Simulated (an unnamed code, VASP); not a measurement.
# LiZn (Fd-3m) in two plane-wave programs

Wanted: the spread between two codes on one cell, functional and k mesh. The cell is taken from a series of runs on this material, whose earlier steps may have relaxed, scaled, displaced or heated it; both programs get it as it stands.

Method: plane waves, with VASP 6.6.1 beside it; PBE, in the unnamed code.

## Step 1: Set-up

The structure is cubic, space group Fd-3m (No. 227). Conventional cell: a = 6.064 Å, b = 6.064 Å, c = 6.064 Å, α = 90.00°, β = 90.00°, γ = 90.00°. Nearest to Li lie 4 Zn at 2.63 Å and 4 Li at 2.63 Å. Zn has 4 Zn at 2.63 Å and 4 Li at 2.63 Å nearest. Farther neighbours are not listed.

## Step 2: unnamed code: relaxation of cell and atoms, PBE

The unnamed code runs on its default PAW (the set named soft_2) files.

The relaxed volume is the usual yardstick between codes: in a stiff, nearly cubic crystal its relative difference is about their pressure difference at one cell divided by the bulk modulus.

The input, input.yaml:

```yaml
crystal:
  lattice:
    - [0.0, 3.0318226, 3.0318226]
    - [3.0318226, 0.0, 3.0318226]
    - [3.0318226, 3.0318226, 0.0]
  atoms:
    - { symbol: Li, position: [0.75, 0.75, 0.75] }
    - { symbol: Li, position: [0.5, 0.5, 0.5] }
    - { symbol: Zn, position: [0.25, 0.25, 0.25] }
    - { symbol: Zn, position: [0.0, 0.0, 0.0] }
basis:
  ecutwfc: 420
  xc_grid: 2
hamiltonian:
  xc: pbe
kpoints:
  mp_grid: { grid: [11, 11, 11] }
scf:
  occupations: { method: fermi_dirac, width: 0.05 }
  max_iter: 150
output:
  forces: true
  stress: true
relax:
  f_tol: 0.01
  max_steps: 60
  cell: {}
checkpoint:
  write: "../pbe.run"
  compress: false
  write_wavefunctions: false
  write_every: 100000
```

On the command line:

```console
> dft run input.yaml --threads 1 --pin off --max-ram 2355MiB --backend cpu --events-out ev --progress --plain --runs-dir out
```

Numbers of over 12 decimals in the logs are rounded to 6 here.

The log of the run:

```text
Engine: dft, x86_64-unknown-linux-gnu
Pseudopotentials: kind: paw
Pseudopotential: Li, paw, valence charge 3, recommended cutoff 420 eV (normal), Li.paw
Pseudopotential: Zn, paw, valence charge 12, recommended cutoff 420 eV (normal), Zn.paw
Functional definition: PBE
  parameter kappa = 0.804
  parameter beta = 0.066725
  exchange = pbe_x(kappa = kappa, mu = beta*pi^2/3)
  correlation = pbe_c(beta = beta)
Crystal: 4 atoms, lattice volume = 55.737 Å³
Basis set: ecut = 420 eV, 1067 PW (Γ), exchange–correlation on 60×60×60 points (8 copies of the dense FFT grid, shifted against one another)
Bands: 19, of which v1, the nominal top of the filled ones, is band 15 counted from 1 (14 counted from 0)
Symmetry: 48 space group operations
Space group: Fd-3m (ITA 227), of the structure as read, at distance tolerance 3.8e-5 Å
k-points: 56 of 1331
Non-local potential: Li, projectors of the file, l = 0: 3, l = 1: 2, l = 2: 1
Non-local potential: Zn, projectors of the file, l = 0: 2, l = 1: 2, l = 2: 3, l = 3: 1
PAW form: soft (Blöchl's): semilocal exchange-correlation on the pseudo side does not see the compensation charge
PAW one-centre angular grid: Li, 110 points (default); XC on 64 Gauss nodes
PAW one-centre angular grid: Zn, 590 points (default); XC on 64 Gauss nodes
Initial density: superposition of atomic densities (neutral atoms: chi_scale 0, normalization atom), corrected by the library's trained network
Initial wavefunctions: pseudopotential atomic-orbital guess
Functional: x = pbe(κ = 0.804, μ = 0.219515), c = pbe(β = 0.066725)
SCF iter   1: F=—  HF=-7048.292406 eV  |F-HF|=—  |Δ(HF+E_count)|=         —  Δρ=1.32e-3  dr2=6.01e-4  ethr=1.77e-3  ⟨swp⟩=5.8  Hψ=4922  notcnv=0
preconditioner: auto → Kerker (q_TF=auto, 2.461 Å⁻¹)  [metal: Δε(μ)=0.040 eV  Ē_g=10.079 eV  σ=0.050 eV  W_gap=0.20  n_scr=14 (ndim 8)  ℏωp=25.4 eV  f_vac=0.000  D(μ)=1.78/eV (n_scr^D=14)]
SCF iter   2: F=—  HF=-7048.290915 eV  |F-HF|=—  |Δ(HF+E_count)|=   1.49e-3  Δρ=1.05e-3  dr2=4.25e-4  ethr=2.00e-6  ⟨swp⟩=2.0  Hψ=2159  notcnv=0
SCF iter   3: F=—  HF=-7048.290763 eV  |F-HF|=—  |Δ(HF+E_count)|=   1.52e-4  Δρ=4.27e-4  dr2=1.21e-4  ethr=1.42e-6  ⟨swp⟩=2.0  Hψ=1624  notcnv=0  defer=2
SCF iter   4: F=—  HF=-7048.290750 eV  |F-HF|=—  |Δ(HF+E_count)|=   1.26e-5  Δρ=1.91e-4  dr2=2.30e-5  ethr=4.02e-7  ⟨swp⟩=2.0  Hψ=1766  notcnv=0  defer=2
SCF iter   5: F=—  HF=-7048.290743 eV  |F-HF|=—  |Δ(HF+E_count)|=   6.79e-6  Δρ=1.55e-4  dr2=6.54e-6  ethr=7.65e-8  ⟨swp⟩=2.2  Hψ=1352  notcnv=0  defer=2
SCF iter   6: F=—  HF=-7048.290743 eV  |F-HF|=—  |Δ(HF+E_count)|=   4.81e-7  Δρ=9.12e-5  dr2=2.77e-6  ethr=2.18e-8  ⟨swp⟩=1.0  Hψ=1055  notcnv=0  defer=2
SCF iter   7: F=—  HF=-7048.290742 eV  |F-HF|=—  |Δ(HF+E_count)|=   6.15e-7  Δρ=4.51e-5  dr2=7.20e-7  ethr=9.23e-9  ⟨swp⟩=2.0  Hψ=1616  notcnv=0  defer=2
SCF iter   8: F=-7048.290742 eV  HF=-7048.290742 eV  |F-HF|=3.14e-8  |Δ(HF+E_count)|=   2.28e-7  Δρ=9.07e-6  dr2=2.98e-8  ethr=3.33e-10  ⟨swp⟩=3.2  Hψ=4488  notcnv=0
SCF 1 converged in 8 iterations: F = -7048.290742 eV  dr2 = 2.98e-8
  greatest PAW one-centre occupation: 1.000 electrons in one spin orbital (limit 2), on the Li atom at site 1 (counted from 0), in its partial waves of l = 0
relax step   1: F+E_penalty+E_count = -7048.29074187 eV  Δ(F+E_penalty+E_count) = +0.000e0 eV  max|allowed force component| = 4.973e-17 eV/Å  Δτ_max = 0.0000 Å  P = +2.283 GPa  Ω = 55.737 Å³  (8 SCF iters, dr2 threshold 1.00e-7 eV, accepted)
[...]
relax step   2: F+E_penalty+E_count = -7048.30717225 eV  Δ(F+E_penalty+E_count) = -1.643e-2 eV  max|allowed force component| = 1.434e-16 eV/Å  Δτ_max = 0.0000 Å  P = +0.701 GPa  Ω = 57.585 Å³  energy of the carried Pulay correction = -5.204e-4 eV  (6 SCF iters, dr2 threshold 4.00e-7 eV, accepted)
[...]
relax step   3: F+E_penalty+E_count = -7048.30893879 eV  Δ(F+E_penalty+E_count) = -1.767e-3 eV  max|allowed force component| = 7.633e-17 eV/Å  Δτ_max = 0.0000 Å  P = +0.055 GPa  Ω = 58.444 Å³  energy of the carried Pulay correction = -7.564e-4 eV  (6 SCF iters, dr2 threshold 4.00e-7 eV, accepted)
[...]
relax step   4: F+E_penalty+E_count = -7048.30893165 eV  Δ(F+E_penalty+E_count) = +7.146e-6 eV  max|allowed force component| = 1.130e-16 eV/Å  Δτ_max = 0.0000 Å  P = +0.002 GPa  Ω = 58.518 Å³  energy of the carried Pulay correction = -7.766e-4 eV  (5 SCF iters, dr2 threshold 7.47e-9 eV, accepted)
[...]
relax step   5: F+E_penalty+E_count = -7048.30968750 eV  Δ(F+E_penalty+E_count) = -7.559e-4 eV  max|allowed force component| = 1.342e-16 eV/Å  Δτ_max = 0.0000 Å  P = +0.001 GPa  Ω = 58.518 Å³  stress off target by 5.77e-4 GPa  SCF on the basis re-selected at this cell (its energy is not comparable with the rows above)  (7 SCF iters)
basis re-selected at this cell: Δ(F+E_penalty+E_count) = -7.559e-4 eV, ΔP = -0.001 GPa vs the last step (what re-selecting the basis moved, of the pressure what is left beyond the Pulay correction that the steps carried, after the strain that the cell walked since its last selection, with what the two solves' SCF thresholds leave and, on support functions, any second-order correction that the steps lacked; it is no m [...]
SCF converged after 7 iterations
Free energy (F): -7048.309688 eV
Harris-Foulkes:  -7048.309688 eV  (|F-HF|=1.82e-12)
Internal energy: -7048.294837 eV  (E = F + TS)
E sigma→0 (E₀):  -7048.302262 eV
Entropy (-TS):   -0.014851 eV (-3.713 meV/atom)
Fermi energy:    6.483762 eV
--- Per-component energies (eV) ---
  E_band       = -146.597723
  E_kinetic    = 306.323839
  E_local      = -3885.300713  (includes V_loc(G=0)·N_el)
  E_nonlocal   = 1151.682677
  E_hartree    = 1609.176899
  E_xc         = -297.244074
  E_vxc        = -133.259791  (∫ρ·V_xc dr)
  E_paw        = -3688.988579  (= ΣΔE_a)
  E_vpaw       = -804.396852  (= ΣTr[D̂ρ^β])
  E_aug_tail   = -0.000729  (compensation charges beyond the density's cutoff)
  E_ewald      = -2243.944156
  E_smearing   = -0.014851  (= −TS)
  E_closure    = -0.000000  (closes the sum)
  Σ components = -7048.309688   (vs F -7048.309688, Δ=0.00e0)
--- Forces (eV/Å), atoms counted from 1 ---
  atom   1  Li     0.00000000    -0.00000000    -0.00000000
  atom   2  Li    -0.00000000     0.00000000     0.00000000
  atom   3  Zn    -0.00000000     0.00000000     0.00000000
  atom   4  Zn     0.00000000    -0.00000000    -0.00000000
  max |Σ_I F_I| component: 1.85e-17 eV/Å
--- Stress (GPa, compression-positive) ---
        0.000577       0.000000       0.000000
        0.000000       0.000577       0.000000
        0.000000       0.000000       0.000577
  P = ⅓ Tr σ = 0.0006 GPa (0.006 kbar)
--- Relaxed structure (4 steps of the walk, 4 accepted, 1 SCFs on fresh bases) ---
  F+E_penalty+E_count = -7048.30968750 eV   max|allowed force component| = 1.342e-16 eV/Å   (the final SCF, on the basis selected at the relaxed cell)
  cell:  # Å, volume = 58.5179 Å³
    - [0, 3.081435, 3.081435]
    - [3.081435, 0, 3.081435]
    - [3.081435, 3.081435, 0]
  atoms:
    - { symbol: Li, position: [0.750000, 0.750000, 0.750000] }
    - { symbol: Li, position: [0.5, 0.5, 0.5] }
    - { symbol: Zn, position: [0.25, 0.25, 0.25] }
    - { symbol: Zn, position: [0, 0, 0] }
```

The job ended after 12 s (1 thread of Intel Xeon Platinum 8488C (Sapphire Rapids), shared host; peak memory 0.42 GiB).

## Step 3: VASP: relaxation of cell and atoms, PBE

The same cell, functional, mesh and smearing now go to VASP, with its own data sets.

Lines of VASP's logs that name or quote its potential files are left out.

The input, INCAR:

```
SYSTEM = LiZn
  PREC = Accurate
  ENCUT = 600
  EDIFF = 1E-6
  ISMEAR = -1
  SIGMA = 0.05
  LREAL = .False.
  LASPH = .True.
  NELM = 80
  ALGO = Normal
  ISIF = 3
  LWAVE = .False.
  LCHARG = .False.
  GGA = PE
  IBRION = 2
  NSW = 80
  EDIFFG = -0.01
```

The input, POSCAR:

```
LiZn
1.0
    0.0000000000      3.0318226000      3.0318226000
    3.0318226000      0.0000000000      3.0318226000
    3.0318226000      3.0318226000      0.0000000000
Li Zn
2 2
Direct
    0.7500000000      0.7500000000      0.7500000000
    0.5000000000      0.5000000000      0.5000000000
    0.2500000000      0.2500000000      0.2500000000
    0.0000000000      0.0000000000      0.0000000000
```

The input, KPOINTS:

```
regular mesh
0
Gamma
  11 11 11
  0 0 0
```

Potentials, in the order of the species: Li_sv and Zn (PBE family, release 64).

On the command line:

```console
> mpirun -np 1 vasp_std > vasp.out
```

The log of the run:

```text
[banner, memory and clock lines left out]
POSCAR found type information on POSCAR LiZn
 POSCAR found :  2 types and       4 ions
 LDA part: xc-table for (Slater+PW92), standard interpolation
 POSCAR, INCAR and KPOINTS ok, starting setup
 FFT: planning ... GRIDC
 FFT: planning ... GRID_SOFT
 FFT: planning ... GRID
 WAVECAR not read
 entering main loop
N       E                     dE             d eps       ncg     rms          rms(c)
DAV:   1     0.159850163342E+03    0.15985E+03   -0.16544E+04  2128   0.235E+03
DAV:   2     0.631316660294E+01   -0.15354E+03   -0.15032E+03  2128   0.397E+02
DAV:   3    -0.687184126192E+01   -0.13185E+02   -0.13075E+02  3656   0.924E+01
DAV:   4    -0.752991590670E+01   -0.65807E+00   -0.64626E+00  2681   0.170E+01
DAV:   5    -0.754861077916E+01   -0.18695E-01   -0.18692E-01  3002   0.270E+00    0.433E+00
DAV:   6    -0.694423509096E+01    0.60438E+00   -0.38943E+00  2380   0.367E+01    0.292E+00
DAV:   7    -0.690047056308E+01    0.43765E-01   -0.31763E-01  2463   0.887E+00    0.108E+00
DAV:   8    -0.688665176479E+01    0.13819E-01   -0.20282E-02  2399   0.136E+00    0.208E-01
DAV:   9    -0.688583459914E+01    0.81717E-03   -0.31402E-03  3129   0.751E-01    0.640E-02
DAV:  10    -0.688577175380E+01    0.62845E-04   -0.34655E-04  2323   0.156E-01    0.202E-02
DAV:  11    -0.688576105968E+01    0.10694E-04   -0.42304E-05  3081   0.763E-02    0.910E-03
DAV:  12    -0.688575984211E+01    0.12176E-05   -0.20790E-06  2115   0.116E-02    0.584E-03
DAV:  13    -0.688575752202E+01    0.23201E-05   -0.28147E-06  2043   0.268E-02    0.127E-03
DAV:  14    -0.688575784780E+01   -0.32577E-06   -0.38416E-07  1193   0.530E-03
   1 F= -.68857578E+01 E0= -.68787400E+01  d E =-.688576E+01
       N       E                     dE             d eps       ncg     rms          rms(c)
DAV:   1    -0.720840395371E+01   -0.32265E+00   -0.38267E+00  2344   0.332E+01    0.401E+00
DAV:   2    -0.693837760852E+01    0.27003E+00   -0.11952E+00  2314   0.183E+01    0.135E+00
DAV:   3    -0.691306159272E+01    0.25316E-01   -0.19291E-02  2346   0.194E+00    0.742E-01
DAV:   4    -0.690182902203E+01    0.11233E-01   -0.46111E-03  3593   0.782E-01    0.478E-02
DAV:   5    -0.690185800356E+01   -0.28982E-04   -0.42247E-04  2367   0.169E-01    0.369E-02
DAV:   6    -0.690186183679E+01   -0.38332E-05   -0.89676E-05  3394   0.816E-02    0.133E-02
DAV:   7    -0.690186178345E+01    0.53337E-07   -0.21807E-05  2428   0.681E-02    0.747E-03
DAV:   8    -0.690185881281E+01    0.29706E-05   -0.91275E-07  1687   0.704E-03    0.162E-03
DAV:   9    -0.690185842377E+01    0.38905E-06   -0.31023E-07  1127   0.752E-03
   2 F= -.69018584E+01 E0= -.68945948E+01  d E =-.161006E-01
       N       E                     dE             d eps       ncg     rms          rms(c)
DAV:   1    -0.709440499039E+01   -0.19255E+00   -0.23573E+00  2350   0.257E+01    0.315E+00
DAV:   2    -0.692766651071E+01    0.16674E+00   -0.75909E-01  2317   0.147E+01    0.106E+00
DAV:   3    -0.691207520117E+01    0.15591E-01   -0.13273E-02  2355   0.166E+00    0.582E-01
DAV:   4    -0.690513016958E+01    0.69450E-02   -0.29103E-03  3559   0.614E-01    0.370E-02
DAV:   5    -0.690514749217E+01   -0.17323E-04   -0.25571E-04  2378   0.130E-01    0.283E-02
DAV:   6    -0.690515338735E+01   -0.58952E-05   -0.60876E-05  3397   0.655E-02    0.108E-02
DAV:   7    -0.690515303975E+01    0.34760E-06   -0.12571E-05  2408   0.511E-02    0.567E-03
DAV:   8    -0.690515069583E+01    0.23439E-05   -0.59407E-07  1395   0.538E-03    0.963E-04
DAV:   9    -0.690515047099E+01    0.22483E-06   -0.23142E-07  1115   0.450E-03
   3 F= -.69051505E+01 E0= -.68976945E+01  d E =-.193926E-01
[... lines that VASP prints between these steps are left out, but for these:]
 reached required accuracy - stopping structural energy minimisation
```

OUTCAR, selected parts (step 3):

```text
 ion  position               nearest neighbor table
   1  0.750  0.750  0.750-   4 2.63   4 2.63   4 2.63   4 2.63
   2  0.500  0.500  0.500-   3 2.63   3 2.63   3 2.63   3 2.63
   3  0.250  0.250  0.250-   4 2.63   4 2.63   4 2.63   2 2.63   4 2.63   2 2.63   2 2.63   2 2.63

   4  0.000  0.000  0.000-   1 2.63   1 2.63   1 2.63   1 2.63   3 2.63   3 2.63   3 2.63   3 2.63

----------------------------------------------------------------------------------------

  volume of cell :      55.7367

  direct lattice vectors                    reciprocal lattice vectors
     0.000000000  3.031822600  3.031822600    -0.164917301  0.164917301  0.164917301
     3.031822600  0.000000000  3.031822600     0.164917301 -0.164917301  0.164917301
     3.031822600  3.031822600  0.000000000     0.164917301  0.164917301 -0.164917301

 Following reciprocal coordinates:
            Coordinates               Weight
  0.000000  0.000000  0.000000      1.000000
  0.090909  0.000000  0.000000      8.000000
  0.181818  0.000000  0.000000      8.000000
  0.272727  0.000000  0.000000      8.000000
  0.363636  0.000000  0.000000      8.000000
  0.454545  0.000000  0.000000      8.000000
  0.090909  0.090909  0.000000      6.000000
  0.181818  0.090909  0.000000     24.000000
  0.272727  0.090909  0.000000     24.000000
  0.363636  0.090909  0.000000     24.000000
  0.454545  0.090909  0.000000     24.000000
 -0.454545  0.090909  0.000000     24.000000
 -0.363636  0.090909  0.000000     24.000000
 -0.272727  0.090909  0.000000     24.000000
 -0.181818  0.090909  0.000000     24.000000
 -0.090909  0.090909  0.000000     12.000000
  0.181818  0.181818  0.000000      6.000000
  0.272727  0.181818  0.000000     24.000000
[...]
11      -4.6297      2.00000
     12      -4.5761      2.00000
     13      -4.2762      2.00000
     14       0.3430      2.00000
     15       2.8190      0.00000
     16       4.4722      0.00000
     17       5.7264      0.00000
     18       5.7402      0.00000
     19       7.1993      0.00000

 k-point    15 :      -0.1818    0.0909    0.0000
  band No.  band energies     occupation
      1     -43.8705      2.00000
      2     -43.8268      2.00000
      3      -5.2559      2.00000
      4      -5.2156      2.00000
      5      -5.1962      2.00000
      6      -5.1545      2.00000
      7      -5.1097      2.00000
      8      -5.0650      2.00000
      9      -4.8134      2.00000
     10      -4.7439      2.00000
     11      -4.6768      2.00000
     12      -4.5772      2.00000
     13      -4.5757      2.00000
     14       1.7669      1.99555
     15       3.0502      0.00000
     16       5.0941      0.00000
     17       6.0279      0.00000
     18       6.0705      0.00000
     19       7.2116      0.00000

 k-point    16 :      -0.0909    0.0909    0.0000
  band No.  band energies     occupation
      1     -43.8732      2.00000
      2     -43.8242      2.00000
      3      -5.3611      2.00000
      4      -5.2398      2.00000
      5      -5.1979      2.00000
      6      -5.1822      2.00000
      7      -5.1263      2.00000
      8      -5.0975      2.00000
      9      -4.8020      2.00000
     10      -4.7670      2.00000
     11      -4.7582      2.00000
     12      -4.5999      2.00000
     13      -4.5823      2.00000
     14       3.2497      0.00000
     15       3.5572      0.00000
     16       5.6095      0.00000
     17       5.9531      0.00000
     18       6.2930      0.00000
     19       7.0629      0.00000

 k-point    17 :       0.1818    0.1818    0.0000
  band No.  band energies     occupation
      1     -43.8710      2.00000
      2     -43.8262      2.00000
      3      -5.2716      2.00000
      4      -5.2044      2.00000
      5      -5.1824      2.00000
      6      -5.1824      2.00000
      7      -5.1161      2.00000
      8      -5.0455      2.00000
      9      -4.8349      2.00000
     10      -4.7373      2.00000
     11      -4.7373      2.00000
     12      -4.6337      2.00000
     13      -4.5199      2.00000
     14       3.0626      0.00000
     15       3.0626      0.00000
     16       3.3779      0.00000
     17       5.3374      0.00000
     18       6.1082      0.00000
     19       8.6606      0.00000

 [... further k-points ...]

------------------------ aborting loop because EDIFF is reached ----------------------------------------

  FORCE on cell =-STRESS in cart. coord.  units (eV):
  Direction    XX          YY          ZZ          XY          YZ          ZX
  --------------------------------------------------------------------------------------
  augment   117.64348   117.64348   117.64348     0.00004     0.00004     0.00004
  -------------------------------------------------------------------------------------
  Total       -0.0245116     -0.0245116     -0.0245116      0.0000000      0.0000000      0.0000000
  in kB       -0.6693660     -0.6693660     -0.6693660      0.0000000      0.0000000      0.0000000
  external PRESSURE =      -0.6693660 kB  Pullay stress =       0.0000000 kB

 VOLUME and BASIS-vectors are now :
 -----------------------------------------------------------------------------
  energy-cutoff  :      600.00
  volume of cell :       58.67
      direct lattice vectors                 reciprocal lattice vectors
    -0.000000000  3.084106263  3.084106263    -0.162121522  0.162121522  0.162121522
     3.084106263  0.000000000  3.084106263     0.162121522 -0.162121522  0.162121522
     3.084106263  3.084106263  0.000000000     0.162121522  0.162121522 -0.162121522

 POSITION                                       TOTAL-FORCE (eV/Angst)
 -----------------------------------------------------------------------------------
      4.62616      4.62616      4.62616         0.000000      0.000000      0.000000
      3.08411      3.08411      3.08411         0.000000     -0.000000     -0.000000
      1.54205      1.54205      1.54205        -0.000000     -0.000000     -0.000000
      0.00000      0.00000      0.00000         0.000000      0.000000      0.000000
 -----------------------------------------------------------------------------------
    total drift:                                0.000000      0.000000      0.000000

  FREE ENERGIE OF THE ION-ELECTRON SYSTEM (eV)
  ---------------------------------------------------
  free  energy   TOTEN  =        -6.9051504710 eV

  energy  without entropy=       -6.8902385244  energy(sigma->0) =       -6.89769450

 reached required accuracy - stopping structural energy minimisation

[... 7 further parts left out ...]
```

## Step 4: Comparison

Known differences besides the potentials themselves: the cutoff is 420 eV in the unnamed code and 600 eV in VASP; the unnamed code adds a Pulay correction to the stress that steers its cell, VASP none. Total energies have different zeros and are not compared.

Both answers:

```
                                         quantity  unnamed  VASP  difference
                                      volume (Å³)   58.52  58.67     -0.26 %
edge a after relaxation, in the typed setting (Å)   4.358  4.362     -0.09 %
```

## Step 5: Results

```json
{
  "difference in volume (relaxation of cell and atoms, PBE)": "-0.26 %"
}
```

**Reading.** The difference in volume is -0.26 % (relaxation of cell and atoms, PBE), within the 1.2 % picked in this series as the mark of a large difference, as far as the stopping tolerances let one tell. Such differences can come from data sets, numerical settings and the points named under the comparisons, not from the functional's error against experiment.

[Lines on the potential files, build, host, timing and source positions are cut from VASP's logs without a mark.]

[Logs are printed without paths, hosts, clocks, repeated set-up lines and the standing remarks that a program may print on its own settings, such as how far it seeks lower states.]

[Hosts, paths, dates, database ids (printed as entryN), source tags and the programs' standing remarks are cut or masked in the printed files.]

[VASP runs that did not converge can be left out without a line of their own.]
